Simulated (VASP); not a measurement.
# NaTeO3 (Pm-3m) in VASP: a series of runs

The runs below take NaTeO3 through single point, with PBEsol.

Everything below comes from runs of VASP 6.6.1. Logs are shortened: lines on timing, memory, paths and dates and some standing lists are left out, and cuts for length are marked.

## (1) The cell of the first run

It takes space group Pm-3m (No. 221, cubic). The conventional cell has a = 4.080 Å, b = 4.080 Å, c = 4.080 Å, α = 90.00°, β = 90.00°, γ = 90.00°. Within 3.8 Å of Na (site symmetry m-3m) lie 12 O at 2.88 Å and 8 Te at 3.53 Å. Te (site symmetry m-3m) has 6 O at 2.04 Å within 2.7 Å. O (site symmetry 4/mmm) has 2 Te at 2.04 Å within 2.7 Å.

## (2) Single point, PBEsol

The input, INCAR:

```
  ALGO = Normal
  EDIFF = 1E-7
  ENCUT = 520
  GGA = PS
  ISIF = 2
  ISMEAR = -1
  LASPH = T
  LCHARG = T
  LELF = T
  LREAL = F
  LVHAR = T
  LWAVE = F
  NBANDS = 24
  NELM = 80
  PREC = Accurate
  SIGMA = 0.15
```

The input, KPOINTS:

```
k-points
0
Gamma
  6 6 6
```

The input, POSCAR:

```
NaTeO3
1.0
    4.0798796341      0.0000000000      0.0000000000
    0.0000000000      4.0798796341      0.0000000000
    0.0000000000      0.0000000000      4.0798796341
Na Te O
1 1 3
Direct
    0.0000000000      0.0000000000      0.0000000000
    0.5000000000      0.5000000000      0.5000000000
    0.5000000000      0.5000000000      0.0000000000
    0.5000000000      0.0000000000      0.5000000000
    0.0000000000      0.5000000000      0.5000000000
```

Potentials or basis: VASP PAW PBE potentials, release 64 (Na_pv, Te, O).

On the command line:

```sh
cat potpaw_PBE.64/Na_pv/POTCAR potpaw_PBE.64/Te/POTCAR potpaw_PBE.64/O/POTCAR > POTCAR
mpirun -np 1 vasp_std > vasp.out
```

OUTCAR:

```text
EDIFF = 1E-7
   ENCUT = 520
   GGA = PS
   ISIF = 2
   ISMEAR = -1
   LASPH = T
   LREAL = F
   NELM = 80
   PREC = Accurate

 ion  position               nearest neighbor table
   1  0.000  0.000  0.000-
   2  0.500  0.500  0.500-   3 2.04   4 2.04   5 2.04   3 2.04   4 2.04   5 2.04
   3  0.500  0.500  0.000-   2 2.04   2 2.04
   4  0.500  0.000  0.500-   2 2.04   2 2.04
   5  0.000  0.500  0.500-   2 2.04   2 2.04

  LATTYP: Found a simple cubic cell.
 ALAT       =     4.0798796341

  Lattice vectors:

 A1 = (   4.0798796341,   0.0000000000,   0.0000000000)
 A2 = (   0.0000000000,   4.0798796341,   0.0000000000)
 A3 = (   0.0000000000,   0.0000000000,   4.0798796341)

Analysis of symmetry for initial positions (statically):
=====================================================================
 Subroutine PRICEL returns:
 Original cell was already a primitive cell.

 Routine SETGRP: Setting up the symmetry group for a
 simple cubic supercell.

 Subroutine GETGRP returns: Found 48 space group operations
 (whereof 48 operations were pure point group operations)
 out of a pool of 48 trial point group operations.

The static configuration has the point symmetry O_h .

Analysis of symmetry for dynamics (positions and initial velocities):
=====================================================================
 Subroutine PRICEL returns:
 Original cell was already a primitive cell.

 Routine SETGRP: Setting up the symmetry group for a
 simple cubic supercell.

 Subroutine GETGRP returns: Found 48 space group operations
 (whereof 48 operations were pure point group operations)
 out of a pool of 48 trial point group operations.

The dynamic configuration has the point symmetry O_h .

 Subroutine INISYM returns: Found 48 space group operations
 (whereof 48 operations are pure point group operations),
 and found     1 'primitive' translations

----------------------------------------------------------------------------------------

                                     Primitive cell

  volume of cell :      67.9113

  direct lattice vectors                    reciprocal lattice vectors
     4.079879634  0.000000000  0.000000000     0.245105270  0.000000000  0.000000000
[... 83 lines left out ...]
   LSORBIT =      F    spin-orbit coupling
   LASPH  =      T    aspherical Exc in radial PAW
   ENCUT  =  520.0 eV  38.22 Ry    6.18 a.u.   7.59  7.59  7.59*2*pi/ulx,y,z
   NELM   =     80;   NELMIN=  2; NELMDL= -5     # of ELM steps
   EDIFF  = 0.1E-06   stopping-criterion for ELM
   LREAL  =      F    real-space projection
   EDIFFG = 0.1E-05   stopping-criterion for IOM
   NSW    =      0    number of steps for IOM
   IBRION =     -1    ionic relax: 0-MD 1-quasi-New 2-CG
   NFREE  =      0    steps in history (QN), initial steepest desc. (CG)
   ISIF   =      2    stress and relaxation
   ISYM   =      2    0-nonsym 1-usesym 2-fastsym
   POTIM  = 0.5000    time-step for ionic-motion
   TEBEG  =    0.0;   TEEND  =   0.0 temperature during run
   PSTRESS=    0.0 pullay stress
   NELECT =      31.0000    total number of electrons
   NUPDOWN=      -1.0000    fix difference up-down
   EMIN   =  10.00;   EMAX   =-10.00  energy-range for DOS
   EFERMI =   0.00;   METHOD = LEGACY
   ISMEAR =    -1;   SIGMA  =   0.15  broadening in eV -4-tet -1-fermi 0-gaus
   EFERMI_NEDOS =   21; number of points for ismear=-14 and -15
   IALGO  =     38    algorithm
   IMIX   =      4    mixing-type and parameters
     AMIX     =   0.40;   BMIX     =  1.00
     AMIX_MAG =   1.60;   BMIX_MAG =  1.00
  volume/ion in A,a.u.               =      13.58        91.66
  Fermi-wavevector in a.u.,A,eV,Ry     =   1.260515  2.382028 21.618273  1.588898
  Thomas-Fermi vector in A             =   2.394021
   LORBIT       =      0    0 simple, 1 ext, 2 COOP (PROOUT), +10 PAW based schemes
   GGA     = PS    functional components
   LHFCALC =     F    Hartree Fock is set to
   AEXX    =    0.0000 exact exchange contribution
   IVDW    =     0    specifies the selected vdW correction
   LEPSILON=     F    determine dielectric tensor
   LRPA    =     F    only Hartree local field effects (RPA)
 non-spin polarized calculation
  energy-cutoff  :      520.00
  volume of cell :       67.91
 maximum number of plane-waves:      1856
   NGX = 15   NGY = 15   NGZ = 15

 number of electron      30.9999975 magnetization

 Free energy of the ion-electron system (eV)
  ---------------------------------------------------
  ext. energy  EPLUGINS =         0.00000000
  ---------------------------------------------------
  free energy    TOTEN  =       -26.72402904 eV

  energy without entropy =      -26.66877689  energy(sigma->0) =      -26.69640297

 E-fermi :   4.5002     XC(G=0): -10.0501

 val. band max:        4.4547781097   @ k =   0.3333   0.3333   0.1667
 cond. band min:       4.6913531918   @ k =   0.5000   0.1667   0.0000
 fundamental gap:      0.2365750821
 Fermi energy:         4.5002057913

 k-point     1 :       0.0000    0.0000    0.0000
  band No.  band energies     occupation
      1     -18.4222      2.00000
      2     -18.4222      2.00000
      3     -18.4222      2.00000
      4     -15.9952      2.00000
      5     -12.8765      2.00000
      6     -12.8765      2.00000
[... 529 lines left out ...]
     23      14.5395      0.00000
     24      18.0904      0.00000

------------------------ aborting loop because EDIFF is reached ----------------------------------------

  FORCE on cell =-STRESS in cart. coord.  units (eV):
  Direction    XX          YY          ZZ          XY          YZ          ZX
  --------------------------------------------------------------------------------------
  -------------------------------------------------------------------------------------
  Total       -1.9668461     -1.9668461     -1.9668461      0.0000000     -0.0000000      0.0000000
  in kB      -46.4022352    -46.4022352    -46.4022352      0.0000000     -0.0000000      0.0000000
  external PRESSURE =     -46.4022352 kB  Pullay stress =       0.0000000 kB

 VOLUME and BASIS-vectors are now :
 -----------------------------------------------------------------------------
  energy-cutoff  :      520.00
  volume of cell :       67.91
      direct lattice vectors                 reciprocal lattice vectors
     4.079879634  0.000000000  0.000000000     0.245105270  0.000000000  0.000000000
     0.000000000  4.079879634  0.000000000     0.000000000  0.245105270  0.000000000
     0.000000000  0.000000000  4.079879634     0.000000000  0.000000000  0.245105270

 POSITION                                       TOTAL-FORCE (eV/Angst)
 -----------------------------------------------------------------------------------
      0.00000      0.00000      0.00000         0.000000      0.000000      0.000000
      2.03994      2.03994      2.03994         0.000000      0.000000      0.000000
      2.03994      2.03994      0.00000         0.000000      0.000000      0.000000
      2.03994      0.00000      2.03994         0.000000      0.000000      0.000000
      0.00000      2.03994      2.03994         0.000000      0.000000      0.000000
 -----------------------------------------------------------------------------------
    total drift:                                0.000000      0.000000     -0.000000

  FREE ENERGIE OF THE ION-ELECTRON SYSTEM (eV)
  ---------------------------------------------------
  free  energy   TOTEN  =       -26.7240290431 eV

  energy  without entropy=      -26.6687768907  energy(sigma->0) =      -26.69640297
```

Run time: 57 s. Hardware: 1 thread of AMD EPYC 7R13 (Zen 3), shared host; peak memory 0.15 GiB.

What came out:

* Free energy: -26.7240 eV
* Pressure: -4.6 GPa

Caveat: the PAW data sets were made with another functional, which shifts forces and pressure a little; spin-orbit coupling is left out, which moves the levels of the heavy elements; an odd number of electrons without spin polarisation forces a metal; a magnetic or distorted state may lie lower.

## (3) Single point, PBEsol

This run uses another cell than the first one, of 13.99 Å³/atom, 1.030 times its volume.

The input, INCAR:

```
ALGO = Normal
EDIFF = 1E-6
ENCUT = 520
GGA = PS
ISIF = 2
ISMEAR = -1
LASPH = True
LCHARG = False
LREAL = False
LWAVE = False
NBANDS = 24
NELM = 60
PREC = Accurate
SIGMA = 0.15
```

KPOINTS is that of step 2.

Edit POSCAR of step 2 so:

```diff
@@ -2,5 +2,5 @@
 1.0
-    4.0798796341      0.0000000000      0.0000000000
-    0.0000000000      4.0798796341      0.0000000000
-    0.0000000000      0.0000000000      4.0798796341
+    4.1198810049      0.0000000000      0.0000000000
+    0.0000000000      4.1198810049      0.0000000000
+    0.0000000000      0.0000000000      4.1198810049
 Na Te O
```

Potentials or basis: VASP PAW PBE potentials, release 64 (Na_pv, Te, O).

On the command line:

```sh
cat potpaw_PBE.64/Na_pv/POTCAR potpaw_PBE.64/Te/POTCAR potpaw_PBE.64/O/POTCAR > POTCAR
mpirun -np 1 vasp_std > vasp.out
```

It used 46 s of CPU time on 1 thread of AMD EPYC 7R13 Processor (Zen 3), with other jobs on the host.

Results (log left out):

```
Free energy : -26.6460 eV
Pressure    : -8.0 GPa
```

Levels at points of the mesh, in eV from the Fermi level:
```tsv
k point	band 13	band 14	band 15	band 16	band 17	band 18
(0.00, 0.00, 0.00)	-2.17	-1.97	-1.97	-1.97	3.76	8.78
(0.50, 0.00, 0.00)	-2.26	-2.07	-2.07	-0.04	4.68	6.51
(0.50, 0.50, 0.00)	-2.47	-2.47	-1.02	2.14	3.54	3.54
(0.50, 0.50, 0.50)	-1.00	-1.00	-1.00	2.22	2.22	2.22
```

Caveat: the PAW data sets were made with another functional, which shifts forces and pressure a little; spin-orbit coupling is left out, which moves the levels of the heavy elements; an odd number of electrons without spin polarisation forces a metal; a magnetic or distorted state may lie lower.

## (4) Single point, PBEsol

This run uses another cell than the first one, of 14.39 Å³/atom, 1.059 times its volume.

The input, INCAR:

```
PREC = Accurate ; ENCUT = 520
EDIFF = 1E-6 ; ISMEAR = -1
SIGMA = 0.15 ; LREAL = F
LASPH = T ; NELM = 80
ALGO = Normal ; ISIF = 2
LWAVE = F ; LCHARG = T
GGA = PS ; LELF = T
LVHAR = T ; NBANDS = 24
```

The input, KPOINTS:

```
regular mesh
0
Gamma
  6 6 6
```

Edit POSCAR of step 3 so:

```diff
@@ -2,5 +2,5 @@
 1.0
-    4.1198810049      0.0000000000      0.0000000000
-    0.0000000000      4.1198810049      0.0000000000
-    0.0000000000      0.0000000000      4.1198810049
+    4.1591203285      0.0000000000      0.0000000000
+    0.0000000000      4.1591203285      0.0000000000
+    0.0000000000      0.0000000000      4.1591203285
 Na Te O
```

Potentials or basis: VASP PAW PBE potentials, release 64 (Na_pv, Te, O).

On the command line:

```sh
cat potpaw_PBE.64/Na_pv/POTCAR potpaw_PBE.64/Te/POTCAR potpaw_PBE.64/O/POTCAR > POTCAR
mpirun -np 1 vasp_std > vasp.out
```

OUTCAR:

```text
PREC = Accurate
   ENCUT = 520
   EDIFF = 1E-6
   ISMEAR = -1
   LREAL = F
   LASPH = T
   NELM = 80
   ISIF = 2
   GGA = PS

 ion  position               nearest neighbor table
   1  0.000  0.000  0.000-
   2  0.500  0.500  0.500-   3 2.08   4 2.08   5 2.08   3 2.08   4 2.08   5 2.08
   3  0.500  0.500  0.000-   2 2.08   2 2.08
   4  0.500  0.000  0.500-   2 2.08   2 2.08
   5  0.000  0.500  0.500-   2 2.08   2 2.08

  LATTYP: Found a simple cubic cell.
 ALAT       =     4.1591203285

  Lattice vectors:

 A1 = (   4.1591203285,   0.0000000000,   0.0000000000)
 A2 = (   0.0000000000,   4.1591203285,   0.0000000000)
 A3 = (   0.0000000000,   0.0000000000,   4.1591203285)

Analysis of symmetry for initial positions (statically):
=====================================================================
 Subroutine PRICEL returns:
 Original cell was already a primitive cell.

 Routine SETGRP: Setting up the symmetry group for a
 simple cubic supercell.

 Subroutine GETGRP returns: Found 48 space group operations
 (whereof 48 operations were pure point group operations)
 out of a pool of 48 trial point group operations.
[... 165 lines left out ...]

 val. band max:        3.5035942361   @ k =   0.5000   0.0000   0.0000
 cond. band min:       3.7248493810   @ k =   0.5000   0.1667   0.0000
 fundamental gap:      0.2212551449
 Fermi energy:         3.5348079467

 k-point     1 :       0.0000    0.0000    0.0000
  band No.  band energies     occupation
      1     -18.9880      2.00000
      2     -18.9880      2.00000
      3     -18.9880      2.00000
      4     -16.1110      2.00000
      5     -13.2847      2.00000
      6     -13.2847      2.00000
[... 529 lines left out ...]
     23      13.6504      0.00000
     24      17.1688      0.00000

------------------------ aborting loop because EDIFF is reached ----------------------------------------

  FORCE on cell =-STRESS in cart. coord.  units (eV):
  Direction    XX          YY          ZZ          XY          YZ          ZX
  --------------------------------------------------------------------------------------
  -------------------------------------------------------------------------------------
  Total       -4.8303721     -4.8303721     -4.8303721      0.0000000      0.0000000      0.0000000
  in kB     -107.5688964   -107.5688964   -107.5688964      0.0000000      0.0000000      0.0000000
  external PRESSURE =    -107.5688964 kB  Pullay stress =       0.0000000 kB

 VOLUME and BASIS-vectors are now :
 -----------------------------------------------------------------------------
  energy-cutoff  :      520.00
  volume of cell :       71.95
      direct lattice vectors                 reciprocal lattice vectors
     4.159120329  0.000000000  0.000000000     0.240435458  0.000000000  0.000000000
     0.000000000  4.159120329  0.000000000     0.000000000  0.240435458  0.000000000
     0.000000000  0.000000000  4.159120329     0.000000000  0.000000000  0.240435458

 POSITION                                       TOTAL-FORCE (eV/Angst)
 -----------------------------------------------------------------------------------
      0.00000      0.00000      0.00000         0.000000      0.000000      0.000000
      2.07956      2.07956      2.07956         0.000000      0.000000      0.000000
      2.07956      2.07956      0.00000         0.000000      0.000000      0.000000
      2.07956      0.00000      2.07956         0.000000      0.000000      0.000000
      0.00000      2.07956      2.07956         0.000000      0.000000      0.000000
 -----------------------------------------------------------------------------------
    total drift:                                0.000000     -0.000000     -0.000000

  FREE ENERGIE OF THE ION-ELECTRON SYSTEM (eV)
  ---------------------------------------------------
  free  energy   TOTEN  =       -26.5295585230 eV

  energy  without entropy=      -26.4696358985  energy(sigma->0) =      -26.49959721
```

OSZICAR:

```text
N       E                     dE             d eps       ncg     rms          rms(c)
DAV:   1     0.257451955254E+03    0.25745E+03   -0.14849E+04   992   0.130E+03
DAV:   2    -0.886024436998E+01   -0.26631E+03   -0.24683E+03  1104   0.355E+02
DAV:   3    -0.306928051478E+02   -0.21833E+02   -0.21402E+02  1208   0.101E+02
DAV:   4    -0.311290987568E+02   -0.43629E+00   -0.43348E+00  1040   0.152E+01
DAV:   5    -0.311395616084E+02   -0.10463E-01   -0.10452E-01  1272   0.225E+00    0.233E+01
DAV:   6    -0.267100622837E+02    0.44295E+01   -0.12540E+01  1064   0.241E+01    0.109E+01
DAV:   7    -0.265833350646E+02    0.12673E+00   -0.88675E-01  1096   0.562E+00    0.142E+01
DAV:   8    -0.265715596067E+02    0.11775E-01   -0.18757E-02  1296   0.897E-01    0.141E+01
DAV:   9    -0.265755866193E+02   -0.40270E-02   -0.20482E-01  1128   0.292E+00    0.941E+00
DAV:  10    -0.265298957573E+02    0.45691E-01   -0.84842E-02  1032   0.188E+00    0.183E+00
DAV:  11    -0.265296054581E+02    0.29030E-03   -0.92163E-03  1120   0.616E-01    0.144E+00
DAV:  12    -0.265295726930E+02    0.32765E-04   -0.61427E-04  1192   0.192E-01    0.691E-01
DAV:  13    -0.265296049227E+02   -0.32230E-04   -0.10784E-04  1080   0.660E-02    0.414E-01
DAV:  14    -0.265295597140E+02    0.45209E-04   -0.91857E-05  1080   0.663E-02    0.307E-02
DAV:  15    -0.265295582862E+02    0.14278E-05   -0.15541E-05  1120   0.242E-02    0.823E-03
DAV:  16    -0.265295585230E+02   -0.23676E-06   -0.48148E-07   584   0.499E-03
   1 F= -.26529559E+02 E0= -.26499597E+02  d E =-.599226E-01
```

It used 84 s of CPU time on 1 thread of AMD EPYC 7R13 Processor (Zen 3), on a shared host.

What came out:

* Free energy: -26.5296 eV
* Pressure: -10.8 GPa

Caveat: the PAW data sets were made with another functional, which shifts forces and pressure a little; spin-orbit coupling is left out, which moves the levels of the heavy elements; an odd number of electrons without spin polarisation forces a metal; a magnetic or distorted state may lie lower.

## (5) Overview

| cell | gap on the mesh (eV) | pressure (GPa) |
| --- | --- | --- |
| a = 4.080 Å, 5 atoms | none | -4.6 |
| a = 4.120 Å, 5 atoms | none | -8.0 |
| a = 4.159 Å, 5 atoms | none | -10.8 |

Alike in all rows: task single point; level PBEsol; potentials or basis VASP PAW PBE potentials, release 64 (Na_pv, Te, O); no spin polarisation; k mesh 6 × 6 × 6; cutoff (eV) 520; smearing fermi-dirac 0.15 eV.

Caveats: the PAW data sets were made with another functional, which shifts forces and pressure a little; spin-orbit coupling is left out, which moves the levels of the heavy elements; an odd number of electrons without spin polarisation forces a metal; a magnetic or distorted state may lie lower.

Total energies depend on the potentials used, so only differences within one code and one set of settings carry meaning.
